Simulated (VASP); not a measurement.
# HgPd (P4/mmm) in VASP: further runs

Runs on HgPd. Level: PBEsol. Tasks: single point.

Program: VASP 6.6.1. These are calculated values, not measurements. Logs are shortened: lines on timing, memory, paths and dates and some standing lists are left out, and cuts for length are marked.

### 1 The cell of the first run

Symmetry: P4/mmm, No. 123, tetragonal system. The conventional cell has a = 3.030 Å, b = 3.030 Å, c = 3.637 Å, α = 90.00°, β = 90.00°, γ = 90.00°. Within 3.7 Å of Hg (site symmetry 4/mmm) lie 8 Pd at 2.81 Å and 6 Hg at 3.03 to 3.64 Å. Within 3.7 Å of Pd (site symmetry 4/mmm) lie 8 Hg at 2.81 Å and 6 Pd at 3.03 to 3.64 Å.

### 2 Single point, PBEsol (strain +0.000 along x and y, -0.015 along z)

INCAR

```
SYSTEM = HgPd
PREC = Accurate ; ENCUT = 630
EDIFF = 1E-6 ; ISMEAR = 0
SIGMA = 0.15 ; LREAL = .False.
LASPH = .True. ; NELM = 120
ALGO = Normal ; ISIF = 2
LWAVE = .False. ; LCHARG = .True.
GGA = PS ; LELF = .True.
LVHAR = .True. ; NBANDS = 26
GGA_COMPAT = .False.
```

KPOINTS

```
regular mesh
0
Gamma
  16 16 14
  0 0 0
```

POSCAR

```
HgPd
1.0
    3.0299525574      0.0000000000      0.0000000000
    0.0000000000      3.0299525574      0.0000000000
    0.0000000000      0.0000000000      3.6366200000
Hg Pd
1 1
Direct
    0.0000000000      0.0000000000      0.0000000000
    0.5000000000      0.5000000000      0.5000000000
```

Potentials or basis: VASP PAW PBE potentials, release 64 (Hg_sv_GW, Pd_sv_GW).

Run with:

```console
$ cat potpaw_PBE.64/Hg_sv_GW/POTCAR potpaw_PBE.64/Pd_sv_GW/POTCAR > POTCAR
$ mpirun -np 1 vasp_std > vasp.out
```

OUTCAR:

```text
SYSTEM = HgPd
   PREC = Accurate
   ENCUT = 630
   EDIFF = 1E-6
   ISMEAR = 0
   LREAL = .False.
   LASPH = .True.
   NELM = 120
   ISIF = 2
   GGA = PS

 ion  position               nearest neighbor table
   1  0.000  0.000  0.000-   2 2.81   2 2.81   2 2.81   2 2.81   2 2.81   2 2.81   2 2.81   2 2.81

   2  0.500  0.500  0.500-   1 2.81   1 2.81   1 2.81   1 2.81   1 2.81   1 2.81   1 2.81   1 2.81

  LATTYP: Found a simple tetragonal cell.
 ALAT       =     3.0299525574
 C/A-ratio  =     1.2002234131

  Lattice vectors:

 A1 = (   3.0299525574,   0.0000000000,   0.0000000000)
 A2 = (   0.0000000000,   3.0299525574,   0.0000000000)
 A3 = (   0.0000000000,   0.0000000000,   3.6366200000)

Analysis of symmetry for initial positions (statically):
=====================================================================
 Subroutine PRICEL returns:
 Original cell was already a primitive cell.

 Routine SETGRP: Setting up the symmetry group for a
 simple tetragonal supercell.

 Subroutine GETGRP returns: Found 16 space group operations
 (whereof 16 operations were pure point group operations)
 out of a pool of 16 trial point group operations.

The static configuration has the point symmetry D_4h.

Analysis of symmetry for dynamics (positions and initial velocities):
=====================================================================
 Subroutine PRICEL returns:
 Original cell was already a primitive cell.

 Routine SETGRP: Setting up the symmetry group for a
 simple tetragonal supercell.

 Subroutine GETGRP returns: Found 16 space group operations
 (whereof 16 operations were pure point group operations)
 out of a pool of 16 trial point group operations.

The dynamic configuration has the point symmetry D_4h.

 Subroutine INISYM returns: Found 16 space group operations
 (whereof 16 operations are pure point group operations),
 and found     1 'primitive' translations

----------------------------------------------------------------------------------------

                                     Primitive cell

  volume of cell :      33.3864

  direct lattice vectors                    reciprocal lattice vectors
     3.029952557  0.000000000  0.000000000     0.330038171  0.000000000  0.000000000
     0.000000000  3.029952557  0.000000000     0.000000000  0.330038171  0.000000000
     0.000000000  0.000000000  3.636620000     0.000000000  0.000000000  0.274980614

  length of vectors
     3.029952557  3.029952557  3.636620000     0.330038171  0.330038171  0.274980614

  position of ions in fractional coordinates (direct lattice)
     0.000000000  0.000000000  0.000000000
     0.500000000  0.500000000  0.500000000

  ion indices of the primitive-cell ions
   primitive index   ion index
                 1           1
                 2           2

----------------------------------------------------------------------------------------

 KPOINTS: regular mesh

Automatic generation of k-mesh.
 Grid dimensions read from file:
 generate k-points for:   16   16   14

 Generating k-lattice:

  Cartesian coordinates                     Fractional coordinates (reciprocal lattice)
     0.020627386  0.000000000  0.000000000     0.062500000  0.000000000  0.000000000
     0.000000000  0.020627386  0.000000000     0.000000000  0.062500000  0.000000000
     0.000000000  0.000000000  0.019641472     0.000000000  0.000000000  0.071428571

  Length of vectors
     0.020627386  0.020627386  0.019641472

  Shift w.r.t. Gamma in fractional coordinates (k-lattice)
     0.000000000  0.000000000  0.000000000

 Subroutine IBZKPT returns following result:
 ===========================================

 Found    360 irreducible k-points:

 Following reciprocal coordinates:
            Coordinates               Weight
  0.000000  0.000000  0.000000      1.000000
  0.062500  0.000000  0.000000      4.000000
  0.125000  0.000000  0.000000      4.000000
  0.187500  0.000000  0.000000      4.000000
  0.250000  0.000000  0.000000      4.000000
  0.312500  0.000000  0.000000      4.000000
[... 16 lines left out ...]
  0.437500  0.125000  0.000000      8.000000
  0.500000  0.125000  0.000000      4.000000
 [... further k-points ...]
   k-points           NKPTS =    360   k-points in BZ     NKDIM =    360   number of bands    NBANDS=     26
   number of dos      NEDOS =    301   number of ions     NIONS =      2
   total plane-waves  NPLWV =  23520
   dimension x,y,z NGX =    28 NGY =   28 NGZ =   30
   dimension x,y,z NGXF=    56 NGYF=   56 NGZF=   60
   ions per type =               1   1
   NGX,Y,Z   is equivalent  to a cutoff of  15.36, 15.36, 13.71 a.u.
   NGXF,Y,Z  is equivalent  to a cutoff of  30.73, 30.73, 27.43 a.u.
 SYSTEM =  HgPd
   PREC   = accura    normal or accurate (medium, high low for compatibility)
   ISTART =      0    job   : 0-new  1-cont  2-samecut
   ICHARG =      2    charge: 1-file 2-atom 10-const
   ISPIN  =      1    spin polarized calculation?
   LNONCOLLINEAR =      F non collinear calculations
   LSORBIT =      F    spin-orbit coupling
   LASPH  =      T    aspherical Exc in radial PAW
   ENCUT  =  630.0 eV  46.30 Ry    6.80 a.u.   6.20  6.20  7.44*2*pi/ulx,y,z
   NELM   =    120;   NELMIN=  2; NELMDL= -5     # of ELM steps
   EDIFF  = 0.1E-05   stopping-criterion for ELM
   LREAL  =      F    real-space projection
   EDIFFG = 0.1E-04   stopping-criterion for IOM
   NSW    =      0    number of steps for IOM
   IBRION =     -1    ionic relax: 0-MD 1-quasi-New 2-CG
   NFREE  =      0    steps in history (QN), initial steepest desc. (CG)
   ISIF   =      2    stress and relaxation
   ISYM   =      2    0-nonsym 1-usesym 2-fastsym
   POTIM  = 0.5000    time-step for ionic-motion
   TEBEG  =    0.0;   TEEND  =   0.0 temperature during run
   PSTRESS=    0.0 pullay stress
   NELECT =      38.0000    total number of electrons
   NUPDOWN=      -1.0000    fix difference up-down
   EMIN   =  10.00;   EMAX   =-10.00  energy-range for DOS
   EFERMI =   0.00;   METHOD = LEGACY
   ISMEAR =     0;   SIGMA  =   0.15  broadening in eV -4-tet -1-fermi 0-gaus
   EFERMI_NEDOS =   21; number of points for ismear=-14 and -15
   IALGO  =     38    algorithm
   IMIX   =      4    mixing-type and parameters
     AMIX     =   0.40;   BMIX     =  1.00
     AMIX_MAG =   1.60;   BMIX_MAG =  1.00
  volume/ion in A,a.u.               =      16.69       112.65
  Fermi-wavevector in a.u.,A,eV,Ry     =   1.709279  3.230068 39.751231  2.921633
  Thomas-Fermi vector in A             =   2.787792
   LORBIT       =      0    0 simple, 1 ext, 2 COOP (PROOUT), +10 PAW based schemes
   GGA     = PS    functional components
   LHFCALC =     F    Hartree Fock is set to
   AEXX    =    0.0000 exact exchange contribution
   IVDW    =     0    specifies the selected vdW correction
   LEPSILON=     F    determine dielectric tensor
   LRPA    =     F    only Hartree local field effects (RPA)
 non-spin polarized calculation
 Gauss-broadening in eV      SIGMA  =   0.15
  energy-cutoff  :      630.00
  volume of cell :       33.39
 maximum number of plane-waves:      1216
 NGX is ok and might be reduce to    28
   NGX = 13   NGY = 13   NGZ = 15

 number of electron      38.0000003 magnetization

 Free energy of the ion-electron system (eV)
  ---------------------------------------------------
  ext. energy  EPLUGINS =         0.00000000
  ---------------------------------------------------
  free energy    TOTEN  =        -5.58275272 eV

  energy without entropy =       -5.57674645  energy(sigma->0) =       -5.57974958

 E-fermi :   8.7348     XC(G=0): -13.3214

 val. band max:        8.7191449054   @ k =   0.5000   0.1250   0.5000
 cond. band min:       8.7431416472   @ k =   0.1875   0.1250   0.3571
 fundamental gap:      0.0239967418
 Fermi energy:         8.7348495093

 k-point     1 :       0.0000    0.0000    0.0000
  band No.  band energies     occupation
      1    -106.6894      2.00000
      2     -75.5144      2.00000
      3     -54.9683      2.00000
      4     -54.9683      2.00000
      5     -54.9632      2.00000
      6     -41.3063      2.00000
[... 18 lines left out ...]
     25      23.6870      0.00000
     26      25.0197      0.00000

 k-point     2 :       0.0625    0.0000    0.0000
  band No.  band energies     occupation
      1    -106.6894      2.00000
      2     -75.5142      2.00000
      3     -54.9699      2.00000
      4     -54.9681      2.00000
      5     -54.9631      2.00000
      6     -41.3061      2.00000
[... 18 lines left out ...]
     25      23.8985      0.00000
     26      25.7051      0.00000

 k-point     3 :       0.1250    0.0000    0.0000
  band No.  band energies     occupation
      1    -106.6892      2.00000
      2     -75.5137      2.00000
      3     -54.9745      2.00000
      4     -54.9678      2.00000
      5     -54.9627      2.00000
      6     -41.3055      2.00000
[... 18 lines left out ...]
     25      24.1686      0.00000
     26      25.3248      0.00000

 k-point     4 :       0.1875    0.0000    0.0000
  band No.  band energies     occupation
      1    -106.6890      2.00000
      2     -75.5129      2.00000
      3     -54.9815      2.00000
      4     -54.9672      2.00000
      5     -54.9621      2.00000
      6     -41.3046      2.00000
[... 18 lines left out ...]
     25      24.2226      0.00000
     26      24.4636      0.00000

 k-point     5 :       0.2500    0.0000    0.0000
  band No.  band energies     occupation
      1    -106.6888      2.00000
      2     -75.5120      2.00000
      3     -54.9896      2.00000
      4     -54.9666      2.00000
      5     -54.9614      2.00000
      6     -41.3036      2.00000
[... 18 lines left out ...]
     25      23.9993      0.00000
     26      24.1377      0.00000

 k-point     6 :       0.3125    0.0000    0.0000
  band No.  band energies     occupation
      1    -106.6886      2.00000
      2     -75.5110      2.00000
      3     -54.9978      2.00000
      4     -54.9660      2.00000
      5     -54.9607      2.00000
      6     -41.3026      2.00000
[... 427 lines left out ...]
 k-point    21 :       0.3125    0.1250    0.0000
  band No.  band energies     occupation
      1    -106.6885      2.00000
      2     -75.5103      2.00000
      3     -54.9973      2.00000
      4     -54.9723      2.00000
      5     -54.9601      2.00000
      6     -41.3016      2.00000
[... 18 lines left out ...]
     25      23.6342      0.00000
     26      23.9184      0.00000

 k-point    22 :       0.3750    0.1250    0.0000
  band No.  band energies     occupation
      1    -106.6883      2.00000
      2     -75.5096      2.00000
      3     -55.0042      2.00000
      4     -54.9717      2.00000
      5     -54.9595      2.00000
      6     -41.3084      2.00000
[... 18 lines left out ...]
     25      22.4290      0.00000
     26      22.8737      0.00000

 k-point    23 :       0.4375    0.1250    0.0000
  band No.  band energies     occupation
      1    -106.6882      2.00000
      2     -75.5090      2.00000
      3     -55.0088      2.00000
      4     -54.9714      2.00000
      5     -54.9591      2.00000
      6     -41.3169      2.00000
[... 18 lines left out ...]
     25      21.1510      0.00000
     26      22.0144      0.00000

 k-point    24 :       0.5000    0.1250    0.0000
  band No.  band energies     occupation
      1    -106.6881      2.00000
      2     -75.5089      2.00000
      3     -55.0105      2.00000
      4     -54.9713      2.00000
      5     -54.9590      2.00000
      6     -41.3199      2.00000
[... 18 lines left out ...]
     25      20.6855      0.00000
     26      21.5051      0.00000

 [... further k-points ...]

------------------------ aborting loop because EDIFF is reached ----------------------------------------

  FORCE on cell =-STRESS in cart. coord.  units (eV):
  Direction    XX          YY          ZZ          XY          YZ          ZX
  --------------------------------------------------------------------------------------
  -------------------------------------------------------------------------------------
  Total        0.4158832      0.4158832      0.6403931      0.0000000      0.0000000      0.0000000
  in kB       19.9577854     19.9577854     30.7317769      0.0000000      0.0000000      0.0000000
  external PRESSURE =      23.5491159 kB  Pullay stress =       0.0000000 kB

 VOLUME and BASIS-vectors are now :
 -----------------------------------------------------------------------------
  energy-cutoff  :      630.00
  volume of cell :       33.39
      direct lattice vectors                 reciprocal lattice vectors
     3.029952557  0.000000000  0.000000000     0.330038171  0.000000000  0.000000000
     0.000000000  3.029952557  0.000000000     0.000000000  0.330038171  0.000000000
     0.000000000  0.000000000  3.636620000     0.000000000  0.000000000  0.274980614

 POSITION                                       TOTAL-FORCE (eV/Angst)
 -----------------------------------------------------------------------------------
      0.00000      0.00000      0.00000         0.000000      0.000000      0.000000
      1.51498      1.51498      1.81831         0.000000      0.000000      0.000000
 -----------------------------------------------------------------------------------
    total drift:                               -0.000000      0.000000      0.000000

  FREE ENERGIE OF THE ION-ELECTRON SYSTEM (eV)
  ---------------------------------------------------
  free  energy   TOTEN  =        -5.5827527219 eV

  energy  without entropy=       -5.5767464461  energy(sigma->0) =       -5.57974958
```

It took 3.5 min on 1 thread of Intel Xeon Platinum 8488C (Sapphire Rapids), shared host; peak memory 0.63 GiB.

Results:

- Free energy: -5.5828 eV
- Pressure: 2.4 GPa
- Band gap on the k mesh: zero (bands 19 and 20 overlap by 3.92 eV)

Levels at points of the mesh, in eV from the Fermi level:
| k point | band 15 | band 16 | band 17 | band 18 | band 19 | band 20 | band 21 | band 22 | band 23 | band 24 |
| --- | --- | --- | --- | --- | --- | --- | --- | --- | --- | --- |
| (0.00, 0.00, 0.00) | -3.42 | -2.79 | -1.57 | -1.57 | -1.46 | 2.85 | 7.88 | 7.88 | 8.88 | 14.88 |
| (0.50, 0.00, 0.00) | -3.76 | -3.60 | -3.57 | -2.60 | -2.08 | 0.11 | 10.25 | 10.41 | 11.32 | 11.37 |
| (0.50, 0.50, 0.00) | -1.87 | -1.68 | -1.68 | -0.94 | -0.27 | -0.27 | 3.20 | 6.28 | 10.53 | 10.85 |
| (0.00, 0.00, 0.50) | -5.62 | -3.93 | -2.53 | -2.53 | -1.84 | -1.68 | 12.80 | 12.80 | 14.02 | 14.41 |
| (0.50, 0.00, 0.50) | -3.06 | -1.73 | -1.58 | -1.55 | -1.43 | -1.00 | 2.07 | 4.53 | 13.04 | 13.47 |
| (0.50, 0.50, 0.50) | -4.24 | -4.24 | -1.72 | -0.93 | 1.52 | 5.52 | 5.52 | 6.44 | 6.44 | 6.83 |

Caveat: the cell differs from its parent crystal (strain +0.000 along x and y, -0.015 along z); the PAW data sets were made with another functional, which shifts forces and pressure a little; spin-orbit coupling is left out, which moves the levels of the heavy elements.

[end of part 1 of 2]

The gap in the log of VASP goes by the Fermi energy; the results here count the filled bands.